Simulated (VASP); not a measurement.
A run of VASP 6.6.1:

Contents of INCAR:

```
ALGO = Normal
EDIFF = 1E-7
ENCUT = 520
GGA = PE
ISIF = 2
ISMEAR = -1
ISPIN = 2
LASPH = T
LCHARG = T
LELF = T
LMAXMIX = 4
LORBIT = 11
LREAL = F
LVHAR = T
LWAVE = F
MAGMOM = 4 4 0 0 0 0 0 0 0 0
NBANDS = 50
NELM = 150
PREC = Accurate
SIGMA = 0.05
```

The input KPOINTS:

```
k-points
0
Gamma
  7 7 7
```

Contents of POSCAR:

```
MnCO3
1.0
    2.3888978080      1.3792307925      5.1691778627
   -2.3888978080      1.3792307925      5.1691778627
    0.0000000000     -2.7584615850      5.1691778627
Mn O C
2 6 2
Direct
    0.4898762800      0.4898762800      0.4898762800
    0.9898762800      0.9898762800      0.9898762800
    0.7410439500      0.4694996900      0.0101445800
    0.0101445800      0.7410439500      0.4694996900
    0.4694996900      0.0101445800      0.7410439500
    0.5101445800      0.9694996900      0.2410439500
    0.9694996900      0.2410439500      0.5101445800
    0.2410439500      0.5101445800      0.9694996900
    0.2403212100      0.2403212100      0.2403212100
    0.7403212100      0.7403212100      0.7403212100
```

Potentials or basis: VASP PAW PBE potentials, release 64 (Mn_pv, O, C).

The run is started by

```console
$ cat potpaw_PBE.64/Mn_pv/POTCAR potpaw_PBE.64/O/POTCAR potpaw_PBE.64/C/POTCAR > POTCAR
$ mpirun -np 1 vasp_std > vasp.out
```

Hardware: 1 thread of Intel(R) Xeon(R) Platinum 8488C (Sapphire Rapids) (shared host).

Problem. Estimate the wall time of this run.

Solution. It took 8.4 min on 1 thread of Intel(R) Xeon(R) Platinum 8488C (Sapphire Rapids), with other jobs on the host, peak memory 0.6 GiB. Counts: scf iterations 17, k points 44.
